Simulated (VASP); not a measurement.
# LiPb (R-3m) in VASP: notebook

LiPb is run at these levels: PBEsol; tasks: single point.

All numbers are computed with VASP 6.6.1; they aren't measurements. Logs are shortened: lines on timing, memory, paths and dates and some standing lists are left out, and cuts for length are marked.

## Step 1: The cell of the first run

The structure is trigonal, space group R-3m (No. 166). The conventional cell has a = 4.987 Å, b = 4.987 Å, c = 6.064 Å, α = 90.00°, β = 90.00°, γ = 120.00°. Within 4.0 Å of Li (site symmetry -3m) lie 8 Pb at 3.03 to 3.05 Å and 6 Li at 3.52 Å. Within 4.0 Å of Pb (site symmetry -3m) lie 8 Li at 3.03 to 3.05 Å and 6 Pb at 3.52 Å.

## Step 2: Single point, PBEsol (strain -0.0200 x Voigt [0, 0, 1, 0, 0, 0])

The input, INCAR:

```
SYSTEM = LiPb
PREC = Accurate
ENCUT = 520
EDIFF = 1E-6
ISMEAR = 0
SIGMA = 0.15
LREAL = .False.
LASPH = .True.
NELM = 60
ALGO = Normal
ISIF = 2
LWAVE = .False.
LCHARG = .False.
GGA = PS
NBANDS = 16
```

The input, KPOINTS:

```
Automatic mesh
0
Gamma
  12 12 12
  0 0 0
```

The input, POSCAR:

```
LiPb
1.0
    2.4935002839      1.4396230601      2.0214166000
   -2.4935002839      1.4396230601      2.0214166000
    0.0000000000     -2.8792461203      2.0214166000
Li Pb
1 1
Direct
    0.5000000000      0.5000000000      0.5000000000
    0.0000000000      0.0000000000      0.0000000000
```

Potentials or basis: VASP PAW PBE potentials, release 64 (Li_sv, Pb_d).

Command:

```bash
$ cat potpaw_PBE.64/Li_sv/POTCAR potpaw_PBE.64/Pb_d/POTCAR > POTCAR
$ mpirun -np 1 vasp_std > vasp.out
```

OUTCAR:

```text
SYSTEM = LiPb
   PREC = Accurate
   ENCUT = 520
   EDIFF = 1E-6
   ISMEAR = 0
   LREAL = .False.
   LASPH = .True.
   NELM = 60
   ISIF = 2
   GGA = PS

 ion  position               nearest neighbor table
   1  0.500  0.500  0.500-   2 3.03   2 3.03   2 3.05   2 3.05   2 3.05   2 3.05   2 3.05   2 3.05

   2  0.000  0.000  0.000-   1 3.03   1 3.03   1 3.05   1 3.05   1 3.05   1 3.05   1 3.05   1 3.05

  LATTYP: Found a trigonal (rhomboedric) cell.
 ALAT       =     3.5179800016
 COS(alpha) =    -0.0047594673

  Lattice vectors:

 A1 = (   2.4935002839,   1.4396230601,   2.0214166000)
 A2 = (  -2.4935002839,   1.4396230601,   2.0214166000)
 A3 = (   0.0000000000,  -2.8792461203,   2.0214166000)

Analysis of symmetry for initial positions (statically):
=====================================================================
 Subroutine PRICEL returns:
 Original cell was already a primitive cell.

 Routine SETGRP: Setting up the symmetry group for a
 trigonal (rhombohedral) supercell.

 Subroutine GETGRP returns: Found 12 space group operations
 (whereof 12 operations were pure point group operations)
 out of a pool of 12 trial point group operations.

The static configuration has the point symmetry D_3d.

Analysis of symmetry for dynamics (positions and initial velocities):
=====================================================================
 Subroutine PRICEL returns:
 Original cell was already a primitive cell.

 Routine SETGRP: Setting up the symmetry group for a
 trigonal (rhombohedral) supercell.

 Subroutine GETGRP returns: Found 12 space group operations
 (whereof 12 operations were pure point group operations)
 out of a pool of 12 trial point group operations.

The dynamic configuration has the point symmetry D_3d.

 Subroutine INISYM returns: Found 12 space group operations
 (whereof 12 operations are pure point group operations),
 and found     1 'primitive' translations

----------------------------------------------------------------------------------------

                                     Primitive cell

  volume of cell :      43.5377

  direct lattice vectors                    reciprocal lattice vectors
     2.493500284  1.439623060  2.021416600     0.200521333  0.115771045  0.164900859
    -2.493500284  1.439623060  2.021416600    -0.200521333  0.115771045  0.164900859
     0.000000000 -2.879246120  2.021416600     0.000000000 -0.231542091  0.164900859

  length of vectors
     3.517980002  3.517980002  3.517980002     0.284260502  0.284260502  0.284260502

  position of ions in fractional coordinates (direct lattice)
     0.500000000  0.500000000  0.500000000
     0.000000000  0.000000000  0.000000000

  ion indices of the primitive-cell ions
   primitive index   ion index
                 1           1
                 2           2

----------------------------------------------------------------------------------------

 KPOINTS: Automatic mesh

Automatic generation of k-mesh.
 Grid dimensions read from file:
 generate k-points for:   12   12   12

 Generating k-lattice:

  Cartesian coordinates                     Fractional coordinates (reciprocal lattice)
     0.016710111  0.009647587  0.013741738     0.083333333  0.000000000  0.000000000
    -0.016710111  0.009647587  0.013741738     0.000000000  0.083333333  0.000000000
     0.000000000 -0.019295174  0.013741738    -0.000000000 -0.000000000  0.083333333

  Length of vectors
     0.023688375  0.023688375  0.023688375

  Shift w.r.t. Gamma in fractional coordinates (k-lattice)
     0.000000000  0.000000000  0.000000000

 Subroutine IBZKPT returns following result:
 ===========================================

 Found    189 irreducible k-points:

 Following reciprocal coordinates:
            Coordinates               Weight
  0.000000  0.000000  0.000000      1.000000
  0.083333  0.000000  0.000000      6.000000
  0.166667 -0.000000  0.000000      6.000000
  0.250000  0.000000  0.000000      6.000000
  0.333333  0.000000 -0.000000      6.000000
  0.416667  0.000000  0.000000      6.000000
[... 16 lines left out ...]
  0.500000  0.166667 -0.000000     12.000000
 -0.416667  0.166667  0.000000     12.000000
 [... further k-points ...]
   k-points           NKPTS =    189   k-points in BZ     NKDIM =    189   number of bands    NBANDS=     16
   number of dos      NEDOS =    301   number of ions     NIONS =      2
   total plane-waves  NPLWV =  21952
   dimension x,y,z NGX =    28 NGY =   28 NGZ =   28
   dimension x,y,z NGXF=    56 NGYF=   56 NGZF=   56
   ions per type =               1   1
   NGX,Y,Z   is equivalent  to a cutoff of  13.23, 13.23, 13.23 a.u.
   NGXF,Y,Z  is equivalent  to a cutoff of  26.46, 26.46, 26.46 a.u.
 SYSTEM =  LiPb
   PREC   = accura    normal or accurate (medium, high low for compatibility)
   ISTART =      0    job   : 0-new  1-cont  2-samecut
   ICHARG =      2    charge: 1-file 2-atom 10-const
   ISPIN  =      1    spin polarized calculation?
   LNONCOLLINEAR =      F non collinear calculations
   LSORBIT =      F    spin-orbit coupling
   LASPH  =      T    aspherical Exc in radial PAW
   ENCUT  =  520.0 eV  38.22 Ry    6.18 a.u.   6.54  6.54  6.54*2*pi/ulx,y,z
   NELM   =     60;   NELMIN=  2; NELMDL= -5     # of ELM steps
   EDIFF  = 0.1E-05   stopping-criterion for ELM
   LREAL  =      F    real-space projection
[... 7 lines left out ...]
   TEBEG  =    0.0;   TEEND  =   0.0 temperature during run
   PSTRESS=    0.0 pullay stress
   NELECT =      17.0000    total number of electrons
   NUPDOWN=      -1.0000    fix difference up-down
   EMIN   =  10.00;   EMAX   =-10.00  energy-range for DOS
   EFERMI =   0.00;   METHOD = LEGACY
   ISMEAR =     0;   SIGMA  =   0.15  broadening in eV -4-tet -1-fermi 0-gaus
   EFERMI_NEDOS =   21; number of points for ismear=-14 and -15
   IALGO  =     38    algorithm
   IMIX   =      4    mixing-type and parameters
     AMIX     =   0.40;   BMIX     =  1.00
     AMIX_MAG =   1.60;   BMIX_MAG =  1.00
  volume/ion in A,a.u.               =      21.77       146.90
  Fermi-wavevector in a.u.,A,eV,Ry     =   1.196564  2.261179 19.480361  1.431766
  Thomas-Fermi vector in A             =   2.332501
   LORBIT       =      0    0 simple, 1 ext, 2 COOP (PROOUT), +10 PAW based schemes
   GGA     = PS    functional components
   LHFCALC =     F    Hartree Fock is set to
   AEXX    =    0.0000 exact exchange contribution
   IVDW    =     0    specifies the selected vdW correction
   LEPSILON=     F    determine dielectric tensor
   LRPA    =     F    only Hartree local field effects (RPA)
 non-spin polarized calculation
 Gauss-broadening in eV      SIGMA  =   0.15
  energy-cutoff  :      520.00
  volume of cell :       43.54
 maximum number of plane-waves:      1193
 NGX is ok and might be reduce to    28
   NGX = 13   NGY = 13   NGZ = 13

 number of electron      17.0000015 magnetization

 Free energy of the ion-electron system (eV)
  ---------------------------------------------------
  ext. energy  EPLUGINS =         0.00000000
  ---------------------------------------------------
  free energy    TOTEN  =        -6.54899851 eV

  energy without entropy =       -6.53972852  energy(sigma->0) =       -6.54436351

 E-fermi :   5.6035     XC(G=0):  -9.6416

 val. band max:        5.5719257444   @ k =   0.1667  -0.0000   0.0000
 cond. band min:       5.6055206950   @ k =   0.5000   0.2500   0.0000
 fundamental gap:      0.0335949507
 Fermi energy:         5.6034876665

 k-point     1 :       0.0000    0.0000    0.0000
  band No.  band energies     occupation
      1     -40.4152      2.00000
      2     -11.2602      2.00000
      3     -11.2602      2.00000
      4     -11.0005      2.00000
      5     -10.9992      2.00000
      6     -10.9992      2.00000
[... 8 lines left out ...]
     15      18.4346      0.00000
     16      18.5797      0.00000

 k-point     2 :       0.0833    0.0000    0.0000
  band No.  band energies     occupation
      1     -40.4151      2.00000
      2     -11.2592      2.00000
      3     -11.2447      2.00000
      4     -11.0057      2.00000
      5     -11.0047      2.00000
      6     -10.9991      2.00000
[... 8 lines left out ...]
     15      18.0549      0.00000
     16      18.2284      0.00000

 k-point     3 :       0.1667   -0.0000    0.0000
  band No.  band energies     occupation
      1     -40.4148      2.00000
      2     -11.2563      2.00000
      3     -11.2024      2.00000
      4     -11.0209      2.00000
      5     -11.0198      2.00000
      6     -10.9978      2.00000
[... 8 lines left out ...]
     15      16.9898      0.00000
     16      17.5588      0.00000

 k-point     4 :       0.2500    0.0000    0.0000
  band No.  band energies     occupation
      1     -40.4144      2.00000
      2     -11.2524      2.00000
      3     -11.1452      2.00000
      4     -11.0415      2.00000
      5     -11.0404      2.00000
      6     -10.9960      2.00000
[... 8 lines left out ...]
     15      16.1203      0.00000
     16      17.5173      0.00000
[... 324 lines left out ...]
 k-point    22 :       0.4167    0.1667    0.0000
  band No.  band energies     occupation
      1     -40.4135      2.00000
      2     -11.2063      2.00000
      3     -11.1030      2.00000
      4     -11.0736      2.00000
      5     -11.0194      2.00000
      6     -11.0126      2.00000
[... 8 lines left out ...]
     15      16.4409      0.00000
     16      17.7927      0.00000

 k-point    23 :       0.5000    0.1667   -0.0000
  band No.  band energies     occupation
      1     -40.4134      2.00000
      2     -11.2051      2.00000
      3     -11.1090      2.00000
      4     -11.0790      2.00000
      5     -11.0120      2.00000
      6     -11.0040      2.00000
[... 8 lines left out ...]
     15      16.9069      0.00000
     16      17.2043      0.00000

 k-point    24 :      -0.4167    0.1667    0.0000
  band No.  band energies     occupation
      1     -40.4135      2.00000
      2     -11.2063      2.00000
      3     -11.1032      2.00000
      4     -11.0736      2.00000
      5     -11.0193      2.00000
      6     -11.0125      2.00000
[... 8 lines left out ...]
     15      16.3601      0.00000
     16      17.9145      0.00000

 [... further k-points ...]

------------------------ aborting loop because EDIFF is reached ----------------------------------------

  FORCE on cell =-STRESS in cart. coord.  units (eV):
  Direction    XX          YY          ZZ          XY          YZ          ZX
  --------------------------------------------------------------------------------------
  -------------------------------------------------------------------------------------
  Total       -0.0711606     -0.0711606      0.0085629      0.0000000     -0.0000000      0.0000000
  in kB       -2.6186951     -2.6186951      0.3151115      0.0000000     -0.0000000      0.0000000
  external PRESSURE =      -1.6407595 kB  Pullay stress =       0.0000000 kB

 VOLUME and BASIS-vectors are now :
 -----------------------------------------------------------------------------
  energy-cutoff  :      520.00
  volume of cell :       43.54
      direct lattice vectors                 reciprocal lattice vectors
     2.493500284  1.439623060  2.021416600     0.200521333  0.115771045  0.164900859
    -2.493500284  1.439623060  2.021416600    -0.200521333  0.115771045  0.164900859
     0.000000000 -2.879246120  2.021416600     0.000000000 -0.231542091  0.164900859

 POSITION                                       TOTAL-FORCE (eV/Angst)
 -----------------------------------------------------------------------------------
      0.00000     -0.00000      3.03212         0.000000      0.000000     -0.000000
      0.00000      0.00000      0.00000         0.000000      0.000000      0.000000
 -----------------------------------------------------------------------------------
    total drift:                               -0.000000     -0.000000      0.000000

  FREE ENERGIE OF THE ION-ELECTRON SYSTEM (eV)
  ---------------------------------------------------
  free  energy   TOTEN  =        -6.5489985075 eV

  energy  without entropy=       -6.5397285200  energy(sigma->0) =       -6.54436351
```

Run time: 53 s. Hardware: 1 thread of AMD EPYC 9R45 (Zen 5), shared host; peak memory 0.22 GiB.

Results:

* Free energy: -6.5490 eV
* Band gap on the k mesh: zero (an odd number of electrons rules out a gap without spin polarisation)

Caveat: the cell differs from its parent crystal (strain -0.0200 x Voigt [0, 0, 1, 0, 0, 0]); the cutoff is under 1.25 times the usual one of these potentials, so pressure, stress and relaxed cells hold a basis-set (Pulay) error; the PAW data sets were made with another functional, which shifts forces and pressure a little; spin-orbit coupling is left out, which moves the levels of the heavy elements.

[end of part 1 of 2]
